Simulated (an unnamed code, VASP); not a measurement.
**TiS2: VASP beside the unnamed code**

One calculation is typed for both programs; each brings its own data sets. How far apart do they land? The cell is taken from a series of runs on this material, whose earlier steps may have relaxed, scaled, displaced or heated it; both programs get it as it stands.

Method: plane waves, with VASP 6.6.1 beside it; PBEsol with D3(BJ), in the unnamed code.

## 1. The starting structure

The structure is trigonal, space group P-3m1 (No. 164). Conventional cell: a = 3.289 Å, b = 3.289 Å, c = 5.317 Å, α = 90.00°, β = 90.00°, γ = 120.00°. S has 3 Ti at 2.38 Å nearest. Ti has 6 S at 2.38 Å nearest. Farther neighbours and most contacts between anions are not listed.

Structure file:

```cif
data_structure
_symmetry_space_group_name_H-M 'P-3m1'
_symmetry_Int_Tables_number 164
_cell_length_a 3.2893
_cell_length_b 3.2893
_cell_length_c 5.3166
_cell_angle_alpha 90.000
_cell_angle_beta 90.000
_cell_angle_gamma 120.000
_cell_volume 49.82
loop_
_atom_site_label
_atom_site_type_symbol
_atom_site_symmetry_multiplicity
_atom_site_Wyckoff_symbol
_atom_site_fract_x
_atom_site_fract_y
_atom_site_fract_z
_atom_site_occupancy
S1 S 2 d 0.33333 0.66667 0.27024 1
Ti1 Ti 1 a 0.00000 0.00000 0.00000 1
```

## 2. VASP: zone-centre phonons, PBEsol with D3(BJ)

Second derivatives magnify differences that forces hide, and they need a tight electronic threshold.

Lines of VASP's logs that name or quote its potential files are left out.

The input, INCAR:

```
SYSTEM = TiS2
PREC = Accurate
ENCUT = 500
EDIFF = 1E-08
NELM = 120
ISMEAR = 1
SIGMA = 0.2
LREAL = .FALSE.
ALGO = Normal
GGA = PS
IVDW = 12
NBANDS = 18
LASPH = .TRUE.
LORBIT = 11
LWAVE = .FALSE.
LCHARG = .FALSE.
ISIF = 2
IBRION = 6
NFREE = 2
POTIM = 0.015
NSW = 1
GGA_COMPAT = .FALSE.
KPAR = 2
```

The input, POSCAR:

```
TiS2
1.0
    3.2893118407      0.0000000000      0.0000000000
   -1.6446559203      2.8486276150      0.0000000000
    0.0000000000      0.0000000000      5.3166217312
S Ti
2 1
Direct
    0.3333333333      0.6666666667      0.2702445825
    0.6666666667      0.3333333333      0.7297554175
    0.0000000000      0.0000000000      0.0000000000
```

The input, KPOINTS:

```
Automatic mesh
0
Gamma
15 15 8
0 0 0
```

PAW data sets: S and Ti_sv (PBE family, release 64).

Run with:

```console
> mpirun -np 2 vasp_std
```

Numbers of over 12 decimals in the logs are rounded to 6 here.

The log of the run:

```text
[banner, memory and clock lines left out]
running    2 mpi-ranks, on    1 nodes
 distrk:  each k-point on    1 cores,    2 groups
 distr:  one band on    1 cores,    1 groups

 POSCAR found type information on POSCAR S Ti
 POSCAR found :  2 types and       3 ions
|                                                                             |
|               ----> ADVICE to this user running VASP <----                  |
|                                                                             |
|     You enforced a specific xc type in the INCAR file but a different       |
|     [... a line on the potential file left out ...]
|     I HOPE YOU KNOW WHAT YOU ARE DOING!                                     |
|                                                                             |

 LDA part: xc-table for (Slater+PW92), standard interpolation
 POSCAR, INCAR and KPOINTS ok, starting setup
 FFT: planning ... GRIDC
 FFT: planning ... GRID_SOFT
 FFT: planning ... GRID
 WAVECAR not read
 entering main loop
       N       E                     dE             d eps       ncg     rms          rms(c)
DAV:   1     0.208313762685E+03    0.20831E+03   -0.11666E+04  6912   0.134E+03
DAV:   2    -0.296982087170E+01   -0.21128E+03   -0.20562E+03  7238   0.357E+02
DAV:   3    -0.234912449650E+02   -0.20521E+02   -0.19873E+02  9942   0.102E+02
DAV:   4    -0.242718741221E+02   -0.78063E+00   -0.77876E+00  9020   0.188E+01
DAV:   5    -0.242985465154E+02   -0.26672E-01   -0.26663E-01 10246   0.328E+00    0.159E+01
DAV:   6    -0.220738502409E+02    0.22247E+01   -0.28018E+01  8472   0.458E+01    0.101E+01
DAV:   7    -0.212994655692E+02    0.77438E+00   -0.14109E+01  8868   0.283E+01    0.602E+00
DAV:   8    -0.211087249315E+02    0.19074E+00   -0.23146E+00  8292   0.128E+01    0.221E+00
DAV:   9    -0.210755859139E+02    0.33139E-01   -0.28366E-01  8552   0.450E+00    0.643E-01
DAV:  10    -0.210761287880E+02   -0.54287E-03   -0.13919E-02  8068   0.991E-01    0.268E-01
DAV:  11    -0.210766836794E+02   -0.55489E-03   -0.39754E-03  9760   0.472E-01    0.252E-01
DAV:  12    -0.210760468248E+02    0.63685E-03   -0.18765E-03  9336   0.321E-01    0.871E-02
DAV:  13    -0.210760125499E+02    0.34275E-04   -0.28777E-04  8716   0.131E-01    0.251E-02
DAV:  14    -0.210760090246E+02    0.35253E-05   -0.25396E-05  7672   0.329E-02    0.798E-03
DAV:  15    -0.210760090466E+02   -0.22025E-07   -0.11620E-06  9852   0.742E-03    0.237E-03
DAV:  16    -0.210760091608E+02   -0.11424E-06   -0.18539E-07  7820   0.400E-03    0.110E-03
DAV:  17    -0.210760091992E+02   -0.38377E-07   -0.42163E-08  7266   0.159E-03    0.743E-04
DAV:  18    -0.210760091811E+02    0.18147E-07   -0.25026E-09  4210   0.501E-04    0.264E-04
DAV:  19    -0.210760091745E+02    0.65284E-08   -0.79544E-10  4034   0.316E-04
   1 F= -.22229876E+02 E0= -.22230176E+02  d E =0.900359E-03
[... from here on, the cycles between the ionic steps are left out ...]
   2 F= -.22229335E+02 E0= -.22229635E+02  d E =0.897697E-03
   3 F= -.22229335E+02 E0= -.22229635E+02  d E =0.897688E-03
   4 F= -.22228647E+02 E0= -.22228924E+02  d E =0.829191E-03
   5 F= -.22228482E+02 E0= -.22228812E+02  d E =0.992284E-03
   6 F= -.22229382E+02 E0= -.22229682E+02  d E =0.900512E-03
   7 F= -.22229382E+02 E0= -.22229682E+02  d E =0.900547E-03
   8 F= -.22227991E+02 E0= -.22228299E+02  d E =0.925881E-03
 Finite differences progress:
  Degree of freedom:   4/  4
  Displacement:        1/  2
  Total:               7/  8
 bond charge predicted
       N       E                     dE             d eps       ncg     rms          rms(c)
DAV:   1    -0.210465861886E+02    0.27538E-01   -0.25164E+00  8854   0.367E+01    0.443E-01
DAV:   2    -0.210739845498E+02   -0.27398E-01   -0.30458E-01  6914   0.462E+00    0.206E-01
DAV:   3    -0.210741929472E+02   -0.20840E-03   -0.57658E-03  9004   0.680E-01    0.122E-01
DAV:   4    -0.210741571322E+02    0.35815E-04   -0.12801E-03  8850   0.289E-01    0.813E-02
DAV:   5    -0.210741230096E+02    0.34123E-04   -0.29819E-04  8946   0.144E-01    0.327E-02
DAV:   6    -0.210741247468E+02   -0.17371E-05   -0.17466E-05  8644   0.345E-02    0.209E-02
DAV:   7    -0.210741246013E+02    0.14550E-06   -0.26842E-06  8422   0.123E-02    0.645E-03
DAV:   8    -0.210741246135E+02   -0.12210E-07   -0.70684E-07  8526   0.627E-03    0.148E-03
DAV:   9    -0.210741245929E+02    0.20575E-07   -0.12767E-07  8006   0.277E-03    0.166E-03
DAV:  10    -0.210741245907E+02    0.21637E-08   -0.72904E-09  4312   0.590E-04
   9 F= -.22227991E+02 E0= -.22228299E+02  d E =0.925894E-03
 Finite differences progress:
  Degree of freedom:   4/  4
  Displacement:        2/  2
  Total:               8/  8
```

From OUTCAR (step 2):

```text
ion  position               nearest neighbor table
   1  0.333  0.667  0.270-   3 2.38   3 2.38   3 2.38
   2  0.667  0.333  0.730-   3 2.38   3 2.38   3 2.38
   3  0.000  0.000  0.000-   1 2.38   2 2.38   1 2.38   2 2.38   2 2.38   1 2.38

  LATTYP: Found a hexagonal cell.
 ALAT       =     3.2893118407
 C/A-ratio  =     1.6163325305

 Subroutine GETGRP returns: Found 12 space group operations
 (whereof 12 operations were pure point group operations)

The static configuration has the point symmetry D_3d.

 Found    192 irreducible k-points:

   k-points           NKPTS =    192   k-points in BZ     NKDIM =    192   number of bands    NBANDS=     18

   dimension x,y,z NGX =    24 NGY =   24 NGZ =   40
   dimension x,y,z NGXF=    48 NGYF=   48 NGZF=   80

   ENCUT  =  500.0 eV  36.75 Ry    6.06 a.u.   6.00  6.00  9.69*2*pi/ulx,y,z

   NELECT =      24.0000    total number of electrons

 k-points in reciprocal lattice and weights: Automatic mesh
   0.00000000  0.00000000  0.00000000       0.001
   0.06666667 -0.00000000  0.00000000       0.003
   0.13333333  0.00000000  0.00000000       0.003
   0.20000000 -0.00000000  0.00000000       0.003
   0.26666667  0.00000000  0.00000000       0.003
   0.33333333 -0.00000000  0.00000000       0.003
   0.40000000 -0.00000000  0.00000000       0.003
   0.46666667 -0.00000000  0.00000000       0.003
   0.06666667  0.06666667  0.00000000       0.003
[...]
0.33333333  0.26666667  0.50000000       0.007
   0.33333333  0.33333333  0.50000000       0.001

 Edisp (eV)   -1.15387

 average (electrostatic) potential at core
       1 -84.2703       2 -84.3184       3 -74.0653

 E-fermi :   7.0305

 k-point     1 :       0.0000    0.0000    0.0000
  band No.  band energies     occupation
    ...
      5      -7.4169      2.00000
      6      -5.0848      2.00000
      7       0.8252      2.00000
      8       4.2896      2.00000
      9       4.2896      2.00000
     10       7.4052     -0.02354
     11       7.4052     -0.02354
     12       7.5536     -0.00136
     13       7.6826     -0.00004
     14       7.6826     -0.00004
    ...

 k-point     2 :       0.0667   -0.0000    0.0000
  band No.  band energies     occupation
    ...
      7       0.9001      2.00000
      8       4.1767      2.00000
      9       4.3095      2.00000
     10       6.7854      2.07092
     11       7.0139      1.14026
     12       7.4790     -0.00677
     13       7.7750     -0.00000
     14       8.0330     -0.00000
     15       8.0932     -0.00000
     16      10.5093     -0.00000
    ...

 k-point     3 :       0.1333    0.0000    0.0000
  band No.  band energies     occupation
    ...
      7       1.1196      2.00000
      8       3.8903      2.00000
      9       4.3620      2.00000
     10       5.7975      2.00000
     11       6.5283      2.00220
     12       7.1813      0.04535
     13       7.6933     -0.00003
     14       8.3820     -0.00000
     15       8.3854     -0.00000
     16      10.5617     -0.00000
    ...

 Edisp (eV)   -1.15387

  Total       0.18380     0.18380     0.21521     0.00000    -0.00000    -0.00000
  in kB       5.91140     5.91140     6.92158     0.00000    -0.00000    -0.00000
  external pressure =        6.25 kB  Pullay stress =        0.00 kB

  energy-cutoff  :      500.00
  volume of cell :       49.82
      direct lattice vectors                 reciprocal lattice vectors
     3.289311841  0.000000000  0.000000000     0.304014958  0.175523118  0.000000000
    -1.644655920  2.848627615  0.000000000     0.000000000  0.351046235  0.000000000
     0.000000000  0.000000000  5.316621731     0.000000000  0.000000000  0.188089364

 POSITION                                       TOTAL-FORCE (eV/Angst)
 -----------------------------------------------------------------------------------
     -0.00000      1.89909      1.43679         0.000000     -0.000000     -0.119618
      1.64466      0.94954      3.87983         0.000000     -0.000000     -0.131951
      0.00000      0.00000     -0.01500        -0.000000      0.000000      0.251569
 -----------------------------------------------------------------------------------
    total drift:                                0.000001     -0.000000      0.000164

  FREE ENERGIE OF THE ION-ELECTRON SYSTEM (eV)
  ---------------------------------------------------
  free  energy   TOTEN  =       -22.2279905141 eV

  energy  without entropy=      -22.2289164082  energy(sigma->0) =      -22.22829915

 Eigenvectors and eigenvalues of the dynamical matrix
 ----------------------------------------------------

   1 f  =   12.226005 THz    76.818253 2PiTHz  407.815618 cm-1    50.562670 meV
             X         Y         Z           dx          dy          dz
     -0.000000  1.899085  1.436788    -0.000000   -0.000000   -0.462223
      1.644656  0.949543  3.879834    -0.000000   -0.000000   -0.462223
      0.000000  0.000000  0.000000     0.000000    0.000000    0.756769

   2 f  =   10.671508 THz    67.051063 2PiTHz  355.963194 cm-1    44.133791 meV
             X         Y         Z           dx          dy          dz
     -0.000000  1.899085  1.436788    -0.000000   -0.000000   -0.707107
      1.644656  0.949543  3.879834     0.000000   -0.000000    0.707107
      0.000000  0.000000  0.000000    -0.000000    0.000000    0.000000

   3 f  =    7.524137 THz    47.275545 2PiTHz  250.978183 cm-1    31.117315 meV
             X         Y         Z           dx          dy          dz
     -0.000000  1.899085  1.436788    -0.567896   -0.421301   -0.000000
      1.644656  0.949543  3.879834     0.567896    0.421301    0.000000
      0.000000  0.000000  0.000000    -0.000000   -0.000000   -0.000000

   4 f  =    7.524137 THz    47.275545 2PiTHz  250.978183 cm-1    31.117315 meV
             X         Y         Z           dx          dy          dz
     -0.000000  1.899085  1.436788     0.421301   -0.567896   -0.000000
      1.644656  0.949543  3.879834    -0.421301    0.567896    0.000000
      0.000000  0.000000  0.000000     0.000000   -0.000000    0.000000

   5 f  =    6.253455 THz    39.291617 2PiTHz  208.592810 cm-1    25.862201 meV
             X         Y         Z           dx          dy          dz
     -0.000000  1.899085  1.436788    -0.370965   -0.275199   -0.000000
      1.644656  0.949543  3.879834    -0.370965   -0.275199    0.000000
      0.000000  0.000000  0.000000     0.608105    0.451121   -0.000000

   6 f  =    6.253455 THz    39.291617 2PiTHz  208.592810 cm-1    25.862201 meV
             X         Y         Z           dx          dy          dz
     -0.000000  1.899085  1.436788    -0.275199    0.370965    0.000000
      1.644656  0.949543  3.879834    -0.275199    0.370965    0.000000
      0.000000  0.000000  0.000000     0.451121   -0.608105    0.000000

   7 f/i=    0.001899 THz     0.011929 2PiTHz    0.063329 cm-1     0.007852 meV
             X         Y         Z           dx          dy          dz
     -0.000000  1.899085  1.436788    -0.000000    0.000000   -0.535117
      1.644656  0.949543  3.879834    -0.000000    0.000000   -0.535117
      0.000000  0.000000  0.000000    -0.000000    0.000000   -0.653682

   8 f/i=    0.004778 THz     0.030020 2PiTHz    0.159372 cm-1     0.019760 meV
             X         Y         Z           dx          dy          dz
     -0.000000  1.899085  1.436788    -0.058678    0.532173    0.000000
      1.644656  0.949543  3.879834    -0.058678    0.532173    0.000000
      0.000000  0.000000  0.000000    -0.071591    0.649287    0.000000

   9 f/i=    0.004778 THz     0.030020 2PiTHz    0.159372 cm-1     0.019760 meV
             X         Y         Z           dx          dy          dz
     -0.000000  1.899085  1.436788     0.532173    0.058678    0.000000
      1.644656  0.949543  3.879834     0.532173    0.058678    0.000000
      0.000000  0.000000  0.000000     0.649287    0.071591    0.000000

 ELASTIC MODULI CONTR FROM IONIC RELAXATION (kBar)
 Direction    XX          YY          ZZ          XY          YZ          ZX
 --------------------------------------------------------------------------------
 XX        -455.6598   -299.0779   -647.4461     -0.0000    242.4674      0.0000
 YY        -299.0779   -455.6598   -647.4461     -0.0000   -242.4674     -0.0000
 ZZ        -647.4461   -647.4461  -1110.8135     -0.0000      0.0000      0.0000
 XY          -0.0000     -0.0000     -0.0000    -78.2910     -0.0000    242.4673
 YZ         242.4674   -242.4674      0.0000     -0.0000   -750.9222     -0.0000
 ZX           0.0000     -0.0000      0.0000    242.4673     -0.0000   -750.9220
 --------------------------------------------------------------------------------

 total charge
# of ion       s       p       d       tot
------------------------------------------
    1        1.354   2.359   0.000   3.713
    2        1.354   2.359   0.000   3.713
    3        2.199   6.219   1.903  10.320
--------------------------------------------------
tot          4.907  10.936   1.903  17.746

[... 3 further parts left out ...]
```

CONTCAR:

```
TiS2
   1.00000000000000
     3.2893118406999999    0.0000000000000000    0.0000000000000000
    -1.6446559203000000    2.8486276149999998    0.0000000000000000
     0.0000000000000000    0.0000000000000000    5.3166217311999997
  S               Ti
     2     1
Direct
     0.3333333332999970    0.6666666667000030    0.2702445824999984
     0.6666666667000030    0.3333333332999970    0.7297554175000016
     0.0000000000000000    0.0000000000000000   -0.0028213404598590
```

This run has no spin polarisation, so a moment on Ti, if there is one, isn't seen.

Levels, forces or a CONTCAR printed for this step are those of its last displaced cell, not of the structure at rest.

(Part 1 of 2 ends here.)

[Lines on the potential files, build, host, timing and source positions are cut from VASP's logs without a mark.]

[Logs are printed without paths, hosts, clocks, repeated set-up lines and the standing remarks that a program may print on its own settings, such as how far it seeks lower states.]

[Hosts, paths, dates, database ids (printed as entryN), source tags and the programs' standing remarks are cut or masked in the printed files.]

[VASP runs that did not converge can be left out without a line of their own.]
